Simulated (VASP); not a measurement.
The system is CuAs2.

```xyz
3
Lattice="-2.1334 2.1334 3.0331 2.1334 -2.1334 3.0331 2.1334 2.1334 -3.0331" Properties=species:S:1:pos:R:3 pbc="T T T"
As    2.1334    0.0000    1.5165
As    0.0000    2.1334    1.5165
Cu    0.0000    0.0000    0.0000
```

The cell comes from a database or a generator and needn't be the stable form of this composition.

| Property | Result |
| --- | --- |
| Program | VASP 6.6.1 |
| Task | single point |
| Functional | PBE |
| Potentials or basis | VASP PAW PBE potentials, release 64 (As, Cu) |
| Cutoff | 520 eV |
| k mesh | 9 × 9 × 9 |
| Occupations | fermi-dirac, width 0.05 eV |
| Spin | no spin polarisation |

On this cell: pressure 0.5 GPa; largest force under 0.003 eV/Å; band gap on the k mesh none (metal or under the smearing width).

The same run follows on a disturbed copy (atoms moved at random, drawn with an rms of 0.05 Å):

```
As Cu
1.0
    -2.13338    2.13338    3.03308
     2.13338   -2.13338    3.03308
     2.13338    2.13338   -3.03308
As Cu
2 1
Direct
  0.24946 0.74293 0.48942
  0.74104 0.23195 0.49244
  0.99808 0.00179 0.99889
```

Question: What does the disturbed cell give?

Answer: The energy (extrapolated to zero smearing) moves by +2.2 meV/atom; pressure 0.6 GPa; largest force 0.151 eV/Å; band gap on the k mesh none (metal or under the smearing width).

Forces in eV/Å, atoms in the order of the input:
```
As   0.065  0.003 -0.050
As   0.043 -0.035  0.140
Cu  -0.108  0.031 -0.090
```

Stress tensor (GPa, compression positive):
```
 0.37  0.01  0.05
 0.01  0.80 -0.04
 0.05 -0.04  0.66
```

Timing: of two timed runs behind this (PBE single point; inputs of 3 atoms), the shorter needed 50 s of wall time and the longer 3.3 min, on one MPI rank of Intel Xeon 6975P-C (Granite Rapids). Launch command: `mpirun -np 1 vasp_std > vasp.out`. The hosts were shared, so the times are rough.
